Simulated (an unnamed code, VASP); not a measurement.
# CuI (Marshite): VASP beside the unnamed code, part 2 of 2

Aim: how closely do two programs agree when they are given the same cell, functional and k mesh? The cell is taken from a series of runs on this material, whose earlier steps may have relaxed, scaled, displaced or heated it; both programs get it as it stands.

VASP 6.6.1 and the unnamed code.

So far: Set-up; the unnamed code: zone-centre phonons, PBE.

### 3. VASP: zone-centre phonons, PBE

Level of this step: PBE; plane waves and PAW (Cu, I) (VASP).

The same cell, functional and mesh now go to VASP, with its own data sets.

Lines of VASP's logs that name or quote its potential files are left out.

INCAR reads:

```
SYSTEM = CuI
PREC = Accurate
ENCUT = 600
EDIFF = 1E-08
NELM = 120
ISMEAR = 0
SIGMA = 0.01
LREAL = .FALSE.
ALGO = Normal
GGA = PE
NBANDS = 15
LASPH = .TRUE.
LORBIT = 11
LWAVE = .FALSE.
LCHARG = .FALSE.
ISIF = 2
IBRION = 8
LEPSILON = .TRUE.
GGA_COMPAT = .FALSE.
EFERMI = MIDGAP
KPAR = 2
```

POSCAR reads:

```
CuI
1.0
    0.0000000000      3.0695635695      3.0695635695
    3.0695635695      0.0000000000      3.0695635695
    3.0695635695      3.0695635695      0.0000000000
Cu I
1 1
Direct
    0.2500000000      0.2500000000      0.2500000000
    0.0000000000      0.0000000000      0.0000000000
```

KPOINTS reads:

```
Automatic mesh
0
Gamma
8 8 8
0 0 0
```

PAW data sets: Cu and I (PBE family, release 64).

Run with:

```
mpirun -np 2 vasp_std
```

Numbers of over 12 decimals in the logs are rounded to 6 here.

The log of the run:

```text
[banner, memory and clock lines left out]
running    2 mpi-ranks, on    1 nodes
 distrk:  each k-point on    1 cores,    2 groups
 distr:  one band on    1 cores,    1 groups

 POSCAR found type information on POSCAR CuI
 POSCAR found :  2 types and       2 ions
 LDA part: xc-table for (Slater+PW92), standard interpolation
 POSCAR, INCAR and KPOINTS ok, starting setup
 FFT: planning ... GRIDC
 FFT: planning ... GRID_SOFT
 FFT: planning ... GRID
 WAVECAR not read
 entering main loop
       N       E                     dE             d eps       ncg     rms          rms(c)
DAV:   1     0.992327663768E+02    0.99233E+02   -0.80390E+03   870   0.137E+03
DAV:   2     0.103449537423E+01   -0.98198E+02   -0.89725E+02   905   0.248E+02
DAV:   3    -0.555470280610E+01   -0.65892E+01   -0.64781E+01  1179   0.687E+01
DAV:   4    -0.574374521427E+01   -0.18904E+00   -0.18895E+00   996   0.105E+01
DAV:   5    -0.575365989242E+01   -0.99147E-02   -0.99145E-02  1359   0.282E+00    0.497E+00
DAV:   6    -0.568266298541E+01    0.70997E-01   -0.25661E+00   898   0.441E+01    0.320E+00
DAV:   7    -0.555755678597E+01    0.12511E+00   -0.60820E-01   954   0.263E+01    0.158E+00
DAV:   8    -0.555925258959E+01   -0.16958E-02   -0.33672E-02  1360   0.261E+00    0.424E-01
DAV:   9    -0.555723246459E+01    0.20201E-02   -0.85271E-03  1115   0.278E+00    0.128E-01
DAV:  10    -0.555741933712E+01   -0.18687E-03   -0.57328E-04  1066   0.174E-01    0.371E-02
DAV:  11    -0.555741933261E+01    0.45068E-08   -0.14422E-04  1143   0.343E-01    0.279E-02
DAV:  12    -0.555741995391E+01   -0.62130E-06   -0.11200E-05  1315   0.360E-02    0.218E-02
DAV:  13    -0.555741901773E+01    0.93618E-06   -0.87725E-06  1153   0.942E-02    0.513E-03
DAV:  14    -0.555741985276E+01   -0.83504E-06   -0.21572E-06  1396   0.145E-02    0.513E-03
DAV:  15    -0.555741969052E+01    0.16225E-06   -0.20238E-07  1302   0.131E-02    0.223E-03
DAV:  16    -0.555741975979E+01   -0.69276E-07   -0.11970E-07  1403   0.775E-03    0.805E-04
DAV:  17    -0.555741977580E+01   -0.16011E-07   -0.53899E-09   624   0.133E-03    0.276E-04
DAV:  18    -0.555741978485E+01   -0.90445E-08   -0.34245E-09   575   0.685E-04
   1 F= -.55574198E+01 E0= -.55574198E+01  d E =0.000000E+00
 Linear response reoptimize wavefunctions to high precision
DAV:   1    -0.555741978260E+01    0.22424E-08   -0.17219E-09   843   0.880E-04
DAV:   2    -0.555741978263E+01   -0.28876E-10   -0.37345E-10   526   0.159E-04
 Linear response G [H, r] |phi>, progress :
  Direction:   1
       N       E                     dE             d eps       ncg     rms
RMM:   1    -0.630189977388E+02   -0.63019E+02    0.77872E+01  1289   0.183E+02
RMM:   2    -0.617001445318E+02    0.13189E+01   -0.10051E+01  1304   0.471E+01
RMM:   3    -0.638724873322E+02   -0.21723E+01   -0.72978E+00  1478   0.173E+01
RMM:   4    -0.640295948419E+02   -0.15711E+00   -0.57182E-01  1535   0.487E+00
RMM:   5    -0.640425940125E+02   -0.12999E-01   -0.26353E-02  1528   0.134E+00
RMM:   6    -0.640439991863E+02   -0.14052E-02   -0.21762E-03  1557   0.435E-01
RMM:   7    -0.640442942570E+02   -0.29507E-03   -0.57200E-04  1518   0.135E-01
RMM:   8    -0.640442930181E+02    0.12389E-05    0.82946E-06  1535   0.403E-02
RMM:   9    -0.640442989246E+02   -0.59066E-05    0.38767E-07  1507   0.116E-02
RMM:  10    -0.640443011780E+02   -0.22533E-05   -0.17209E-05  1517   0.404E-03
RMM:  11    -0.640442992970E+02    0.18809E-05    0.22649E-06  1524   0.137E-03
RMM:  12    -0.640442997189E+02   -0.42183E-06   -0.18688E-06  1364   0.559E-04
RMM:  13    -0.640442996302E+02    0.88674E-07   -0.97096E-07  1087   0.280E-04
RMM:  14    -0.640442995338E+02    0.96379E-07   -0.38015E-09   892   0.194E-04
RMM:  15    -0.640442995582E+02   -0.24421E-07   -0.24708E-07   841   0.160E-04
RMM:  16    -0.640442995476E+02    0.10587E-07   -0.14087E-07   767   0.153E-04
RMM:  17    -0.640442995494E+02   -0.17615E-08   -0.15841E-07   733   0.150E-04
RMM:  18    -0.640442995439E+02    0.55203E-08   -0.10297E-07   711   0.151E-04
 Linear response G [H, r] |phi>, progress :
  Direction:   2
       N       E                     dE             d eps       ncg     rms
RMM:   1    -0.615126959919E+02   -0.61513E+02    0.76391E+01  1294   0.183E+02
RMM:   2    -0.638278421362E+02   -0.23151E+01   -0.99781E+00  1315   0.447E+01
RMM:   3    -0.658920221435E+02   -0.20642E+01   -0.67033E+00  1475   0.165E+01
RMM:   4    -0.660446214276E+02   -0.15260E+00   -0.54064E-01  1547   0.469E+00
RMM:   5    -0.660584437616E+02   -0.13822E-01   -0.25748E-02  1523   0.134E+00
RMM:   6    -0.660599179741E+02   -0.14742E-02   -0.24420E-03  1549   0.450E-01
RMM:   7    -0.660602508649E+02   -0.33289E-03   -0.67339E-04  1516   0.138E-01
RMM:   8    -0.660602442686E+02    0.65963E-05    0.39081E-06  1540   0.424E-02
RMM:   9    -0.660602504408E+02   -0.61723E-05   -0.29837E-07  1522   0.111E-02
RMM:  10    -0.660602526453E+02   -0.22045E-05   -0.17889E-05  1519   0.373E-03
[...]
RMM:   4    -0.110946426453E+01   -0.49998E-02    0.56213E-04  1491   0.391E-01
RMM:   5    -0.111013004229E+01   -0.66578E-03   -0.10665E-03  1484   0.140E-01
RMM:   6    -0.111015769413E+01   -0.27652E-04   -0.86414E-05  1506   0.446E-02
RMM:   7    -0.111016035605E+01   -0.26619E-05   -0.92121E-06  1521   0.160E-02
[...]
RMM:  15    -0.942377802290E+00    0.22815E-06    0.24410E-08  3045   0.637E-05    0.264E-06
 change of polarisation eV/A/(eV/A) component  1 :     1.757     0.368     0.175
 dielectric tensor                  component  1 :     6.496     1.150     0.548
 Linear response to external field, progress :
  Direction:   2
       N       E                     dE             d eps       ncg     rms          rms(c)
RMM:   1    -0.427596840715E+00   -0.42760E+00    0.53751E-01  4236   0.180E+01
RMM:   2    -0.905334094036E+00   -0.47774E+00    0.79956E-02  4461   0.253E+00    0.139E+00
RMM:   3    -0.892838384269E+00    0.12496E-01   -0.47091E-03  4404   0.149E+00    0.829E-01
RMM:   4    -0.924053617601E+00   -0.31215E-01   -0.42408E-02  4585   0.135E+00    0.164E-01
RMM:   5    -0.935449834669E+00   -0.11396E-01   -0.45481E-03  4700   0.433E-01    0.549E-02
RMM:   6    -0.941745039604E+00   -0.62952E-02   -0.76400E-04  4839   0.165E-01    0.201E-02
RMM:   7    -0.941787132912E+00   -0.42093E-04   -0.42364E-05  4843   0.572E-02    0.185E-02
RMM:   8    -0.942418486477E+00   -0.63135E-03   -0.86525E-05  4423   0.333E-02    0.422E-03
RMM:   9    -0.942449917274E+00   -0.31431E-04    0.14092E-05  4561   0.160E-02    0.329E-03
RMM:  10    -0.942384404187E+00    0.65513E-04    0.15670E-06  4916   0.678E-03    0.132E-03
RMM:  11    -0.942370310323E+00    0.14094E-04   -0.31266E-07  4940   0.222E-03    0.386E-04
RMM:  12    -0.942376501935E+00   -0.61916E-05   -0.17907E-07  5037   0.824E-04    0.240E-04
RMM:  13    -0.942380458544E+00   -0.39566E-05    0.10929E-08  4985   0.331E-04    0.571E-05
RMM:  14    -0.942378708425E+00    0.17501E-05    0.31889E-08  4255   0.137E-04    0.904E-06
 change of polarisation eV/A/(eV/A) component  2 :     0.359     1.757     0.128
 dielectric tensor                  component  2 :     1.122     6.496     0.399
 Linear response to external field, progress :
  Direction:   3
       N       E                     dE             d eps       ncg     rms          rms(c)
RMM:   1    -0.429294707226E+00   -0.42929E+00    0.52053E-01  4237   0.180E+01
RMM:   2    -0.905300594925E+00   -0.47601E+00    0.80102E-02  4464   0.253E+00    0.139E+00
RMM:   3    -0.892760205517E+00    0.12540E-01   -0.40691E-03  4404   0.149E+00    0.829E-01
RMM:   4    -0.924059822878E+00   -0.31300E-01   -0.42607E-02  4581   0.135E+00    0.164E-01
RMM:   5    -0.935447173979E+00   -0.11387E-01   -0.45512E-03  4712   0.433E-01    0.551E-02
RMM:   6    -0.941746484829E+00   -0.62993E-02   -0.76999E-04  4830   0.166E-01    0.202E-02
RMM:   7    -0.941788089977E+00   -0.41605E-04   -0.42045E-05  4773   0.584E-02    0.189E-02
RMM:   8    -0.942327306703E+00   -0.53922E-03   -0.96325E-05  4394   0.349E-02    0.597E-03
RMM:   9    -0.942446810852E+00   -0.11950E-03    0.18630E-05  4564   0.172E-02    0.310E-03
RMM:  10    -0.942382871659E+00    0.63939E-04    0.41245E-06  4890   0.726E-03    0.113E-03
RMM:  11    -0.942368068575E+00    0.14803E-04    0.18465E-07  4925   0.227E-03    0.356E-04
RMM:  12    -0.942375797038E+00   -0.77285E-05    0.72597E-08  5193   0.801E-04    0.290E-04
RMM:  13    -0.942380118107E+00   -0.43211E-05   -0.13018E-07  4939   0.315E-04    0.365E-05
RMM:  14    -0.942378496560E+00    0.16215E-05    0.57958E-08  3949   0.120E-04    0.999E-06
 change of polarisation eV/A/(eV/A) component  3 :     0.279     0.264     1.757
 dielectric tensor                  component  3 :     0.873     0.824     6.496
 Linear response DOF=           2
 Linear response progress:
  Degree of freedom:   1/  2
       N       E                     dE             d eps       ncg     rms          rms(c)
RMM:   1    -0.246451346519E+00   -0.24645E+00   -0.11988E-01  4150   0.462E+00
RMM:   2    -0.246704131772E+00   -0.25279E-03   -0.72172E-03  4008   0.904E-01    0.665E-02
RMM:   3    -0.246944928670E+00   -0.24080E-03   -0.78058E-04  4475   0.219E-01    0.375E-02
RMM:   4    -0.247124155952E+00   -0.17923E-03   -0.48645E-05  4637   0.573E-02    0.449E-03
RMM:   5    -0.247152846825E+00   -0.28691E-04   -0.39854E-06  4748   0.163E-02    0.263E-03
RMM:   6    -0.247152495016E+00    0.35181E-06   -0.57039E-07  4738   0.608E-03    0.740E-04
RMM:   7    -0.247154255726E+00   -0.17607E-05   -0.82090E-08  4866   0.236E-03    0.712E-04
RMM:   8    -0.247153074531E+00    0.11812E-05   -0.43268E-09  4648   0.878E-04    0.223E-04
RMM:   9    -0.247152804277E+00    0.27025E-06   -0.28210E-09  4526   0.431E-04    0.667E-05
RMM:  10    -0.247153190688E+00   -0.38641E-06    0.31096E-10  4878   0.194E-04    0.562E-05
RMM:  11    -0.247153261869E+00   -0.71181E-07    0.11589E-09  4821   0.644E-05    0.601E-06
RMM:  12    -0.247153268311E+00   -0.64422E-08    0.10356E-09  4984   0.240E-05    0.599E-06
 first order change of Fermi-energy   0.14350E+00
 force on displaced ion       1 direction 1 :  -1.984   0.000   0.000
 Born effective charge ion    1 direction 1 :   1.172   0.000   0.000
 Linear response progress:
  Degree of freedom:   2/  2
       N       E                     dE             d eps       ncg     rms          rms(c)
RMM:   1    -0.782681017625E-01   -0.78268E-01    0.82227E-02  6587   0.202E+00
RMM:   2    -0.784560375002E-01   -0.18794E-03   -0.58473E-03  4376   0.822E-01    0.992E-02
RMM:   3    -0.789398768701E-01   -0.48384E-03   -0.19971E-03  4959   0.281E-01    0.473E-02
RMM:   4    -0.790274320312E-01   -0.87555E-04   -0.16970E-04  4922   0.840E-02    0.446E-02
RMM:   5    -0.791542502921E-01   -0.12682E-03   -0.25312E-05  4851   0.365E-02    0.432E-03
RMM:   6    -0.791409457173E-01    0.13305E-04   -0.34186E-06  4838   0.111E-02    0.145E-03
RMM:   7    -0.791365513917E-01    0.43943E-05   -0.38682E-07  4808   0.431E-03    0.114E-03
RMM:   8    -0.791355218136E-01    0.10296E-05   -0.31861E-08  4714   0.197E-03    0.840E-04
RMM:   9    -0.791357626559E-01   -0.24084E-06    0.85770E-10  4841   0.855E-04    0.557E-04
RMM:  10    -0.791362573688E-01   -0.49471E-06    0.79180E-10  4994   0.310E-04    0.188E-04
RMM:  11    -0.791361630216E-01    0.94347E-07   -0.64217E-10  4969   0.123E-04    0.526E-05
RMM:  12    -0.791361761071E-01   -0.13086E-07   -0.36651E-09  5088   0.423E-05    0.139E-05
RMM:  13    -0.791361734617E-01    0.26454E-08   -0.28260E-09  4971   0.189E-05    0.137E-06
 first order change of Fermi-energy  -0.14337E+00
 force on displaced ion       2 direction 1 :  -1.936   0.000   0.000
 Born effective charge ion    2 direction 1 :  -1.188   0.000   0.000
 Born effective charges drift removed
 Linear response finished
```

From OUTCAR (step 3):

```text
ion  position               nearest neighbor table
   1  0.250  0.250  0.250-   2 2.66   2 2.66   2 2.66   2 2.66
   2  0.000  0.000  0.000-   1 2.66   1 2.66   1 2.66   1 2.66

  LATTYP: Found a face centered cubic cell.
 ALAT       =     6.1391271390

 Subroutine GETGRP returns: Found 24 space group operations
 (whereof 24 operations were pure point group operations)

The static configuration has the point symmetry T_d .

 Found     29 irreducible k-points:

   k-points           NKPTS =     29   k-points in BZ     NKDIM =     29   number of bands    NBANDS=     15

   dimension x,y,z NGX =    36 NGY =   36 NGZ =   36
   dimension x,y,z NGXF=    72 NGYF=   72 NGZF=   72

   ENCUT  =  600.0 eV  44.10 Ry    6.64 a.u.   8.67  8.67  8.67*2*pi/ulx,y,z

   NELECT =      18.0000    total number of electrons

 k-points in reciprocal lattice and weights: Automatic mesh
   0.00000000  0.00000000  0.00000000       0.002
   0.12500000  0.00000000  0.00000000       0.016
   0.25000000  0.00000000  0.00000000       0.016
   0.37500000  0.00000000  0.00000000       0.016
   0.50000000  0.00000000  0.00000000       0.008
   0.12500000  0.12500000  0.00000000       0.012
   0.25000000  0.12500000  0.00000000       0.047
   0.37500000  0.12500000  0.00000000       0.047
   0.50000000  0.12500000  0.00000000       0.047
[...]
-0.37500000  0.50000000  0.12500000       0.023
  -0.25000000  0.50000000  0.25000000       0.012

 average (electrostatic) potential at core
       1 -66.1336       2 -92.6288

  Total       -0.3695013     -0.3695013     -0.3695013     -0.0000000      0.0000000     -0.0000000
  in kB      -10.2345019    -10.2345019    -10.2345019     -0.0000000      0.0000000     -0.0000000
  external PRESSURE =     -10.2345019 kB  Pullay stress =       0.0000000 kB

  energy-cutoff  :      600.00
  volume of cell :       57.84
      direct lattice vectors                 reciprocal lattice vectors
     0.000000000  3.069563570  3.069563570    -0.162889606  0.162889606  0.162889606
     3.069563570  0.000000000  3.069563570     0.162889606 -0.162889606  0.162889606
     3.069563570  3.069563570  0.000000000     0.162889606  0.162889606 -0.162889606

 POSITION                                       TOTAL-FORCE (eV/Angst)
 -----------------------------------------------------------------------------------
      1.53478      1.53478      1.53478        -0.000000     -0.000000     -0.000000
      0.00000      0.00000      0.00000         0.000000      0.000000      0.000000
 -----------------------------------------------------------------------------------
    total drift:                               -0.000000     -0.000000     -0.000000

 MACROSCOPIC STATIC DIELECTRIC TENSOR (including local field effects in DFT)
 ------------------------------------------------------
           6.496025    -0.000000    -0.000000
           0.000000     6.496025     0.000000
           0.000000    -0.000000     6.496025
 ------------------------------------------------------

 PIEZOELECTRIC TENSOR (including local field effects)  for field in x, y, z        (C/m^2)
          XX          YY          ZZ          XY          YZ          ZX
  --------------------------------------------------------------------------------
  x    -0.00000     0.00000     0.00000     0.00000     0.35672    -0.00000
  y    -0.00000     0.00000    -0.00000     0.00000     0.00000     0.35672
  z     0.00000    -0.00000    -0.00000     0.35672     0.00000     0.00000

 BORN EFFECTIVE CHARGES (including local field effects) (in |e|, cummulative output)
 ---------------------------------------------------------------------------------
 ion    1
    1     1.17921     0.00000     0.00000
    2     0.00000     1.17921     0.00000
    3     0.00000     0.00000     1.17921
 ion    2
    1    -1.17921     0.00000     0.00000
    2     0.00000    -1.17921     0.00000
    3    -0.00000    -0.00000    -1.17921

 Eigenvectors and eigenvalues of the dynamical matrix
 ----------------------------------------------------

   1 f  =    3.370313 THz    21.176298 2PiTHz  112.421526 cm-1    13.938486 meV
             X         Y         Z           dx          dy          dz
      1.534782  1.534782  1.534782    -0.819647    0.000000    0.000000
      0.000000  0.000000  0.000000     0.572869    0.000000    0.000000

   2 f  =    3.370313 THz    21.176298 2PiTHz  112.421526 cm-1    13.938486 meV
             X         Y         Z           dx          dy          dz
      1.534782  1.534782  1.534782     0.000000   -0.819647    0.000000
      0.000000  0.000000  0.000000     0.000000    0.572869    0.000000

   3 f  =    3.370313 THz    21.176298 2PiTHz  112.421526 cm-1    13.938486 meV
             X         Y         Z           dx          dy          dz
      1.534782  1.534782  1.534782     0.000000    0.000000    0.819647
      0.000000  0.000000  0.000000     0.000000    0.000000   -0.572869

   4 f/i=    0.019639 THz     0.123398 2PiTHz    0.655098 cm-1     0.081222 meV
             X         Y         Z           dx          dy          dz
      1.534782  1.534782  1.534782     0.000000    0.572869    0.000000
      0.000000  0.000000  0.000000     0.000000    0.819647    0.000000

   5 f/i=    0.019639 THz     0.123398 2PiTHz    0.655098 cm-1     0.081222 meV
             X         Y         Z           dx          dy          dz
      1.534782  1.534782  1.534782    -0.572869    0.000000    0.000000
      0.000000  0.000000  0.000000    -0.819647    0.000000    0.000000

   6 f/i=    0.019639 THz     0.123398 2PiTHz    0.655098 cm-1     0.081222 meV
             X         Y         Z           dx          dy          dz
      1.534782  1.534782  1.534782     0.000000    0.000000   -0.572869
      0.000000  0.000000  0.000000     0.000000    0.000000   -0.819647

 MACROSCOPIC STATIC DIELECTRIC TENSOR IONIC CONTRIBUTION
 ------------------------------------------------------
           2.219406     0.000000     0.000000
           0.000000     2.219406     0.000000
           0.000000     0.000000     2.219406
 ------------------------------------------------------

 ELASTIC MODULI CONTR FROM IONIC RELAXATION (kBar)
 Direction    XX          YY          ZZ          XY          YZ          ZX
 --------------------------------------------------------------------------------
 XX          -0.0000      0.0000      0.0000      0.0000     -0.0000      0.0000
 YY           0.0000     -0.0000      0.0000      0.0000      0.0000     -0.0000
 ZZ           0.0000      0.0000     -0.0000     -0.0000      0.0000      0.0000
 XY           0.0000      0.0000     -0.0000    -67.5094      0.0000      0.0000
 YZ          -0.0000      0.0000      0.0000      0.0000    -67.5094      0.0000
 ZX           0.0000     -0.0000      0.0000      0.0000      0.0000    -67.5094
 --------------------------------------------------------------------------------

 PIEZOELECTRIC TENSOR IONIC CONTR  for field in x, y, z        (C/m^2)
          XX          YY          ZZ          XY          YZ          ZX
  --------------------------------------------------------------------------------
  x    -0.00000     0.00000     0.00000     0.00000    -0.36423     0.00000
  y     0.00000    -0.00000     0.00000     0.00000     0.00000    -0.36423
  z     0.00000     0.00000    -0.00000    -0.36423    -0.00000    -0.00000
```

The dielectric response converges more slowly with the mesh than energies do, so tensor and charges may still move on a finer one.

### 4. Comparison

Known differences besides the potentials themselves: fixed occupations in the unnamed code, narrow Gaussian smearing in VASP; VASP's run holds the zone centre alone; VASP's response is taken on the typed mesh, the unnamed code refines its own for the field response alone; the data sets hold 36 valence electrons in the unnamed code (on its default PAW (the set named soft_2) files) and 18 in VASP; the cutoff is 420 eV in the unnamed code and 600 eV in VASP. Total energies have different zeros and are not compared.

Compared:

| quantity | unnamed code | VASP | difference |
| --- | --- | --- | --- |
| ε∞ xx | 6.32 | 6.50 | -2.78 % |
| ε∞ yy | 6.32 | 6.50 | -2.78 % |
| ε∞ zz | 6.32 | 6.50 | -2.78 % |
| Born charge of Cu1 (mean of the diagonal) (e) | 1.16 | 1.18 | -0.02 |
| Born charge of I2 (mean of the diagonal) (e) | -1.16 | -1.18 | +0.02 |
| optical mode 1 to 3 (cm⁻¹) | 111.1 | 112.4 | -1.14 % |

Modes are paired by rising frequency, not by their patterns, so a pair may set unlike modes beside each other; they are those without the splitting of longitudinal modes.

### 5. Summary of results

```yaml
r_m_s_difference_of_the_optical_zone_centre_modes_each_program_s_sorted_by_frequency_zone_centre_phonons_pbe: 1.3 cm⁻¹
difference_in_eps_infinity_xx_zone_centre_phonons_pbe: -2.8 %
```

In words: The r.m.s. difference of the optical zone-centre modes, each program's sorted by frequency is 1.3 cm⁻¹ (zone-centre phonons, PBE). The data sets hold unlike numbers of valence electrons (36 in the unnamed code and 18 in VASP), so part of the differences may come from the potentials. Among the rows given in per cent, the largest difference of the zone-centre phonons, PBE pair is in ε∞ xx, -2.8 %. Such differences can come from data sets, numerical settings and the points named under the comparisons, not from the functional's error against experiment.

[Lines on the potential files, build, host, timing and source positions are cut from VASP's logs without a mark.]

[Logs are printed without paths, hosts, clocks, repeated set-up lines and the standing remarks that a program may print on its own settings, such as how far it seeks lower states.]

[Hosts, paths, dates, database ids (printed as entryN), source tags and the programs' standing remarks are cut or masked in the printed files.]

[VASP runs that did not converge can be left out without a line of their own.]
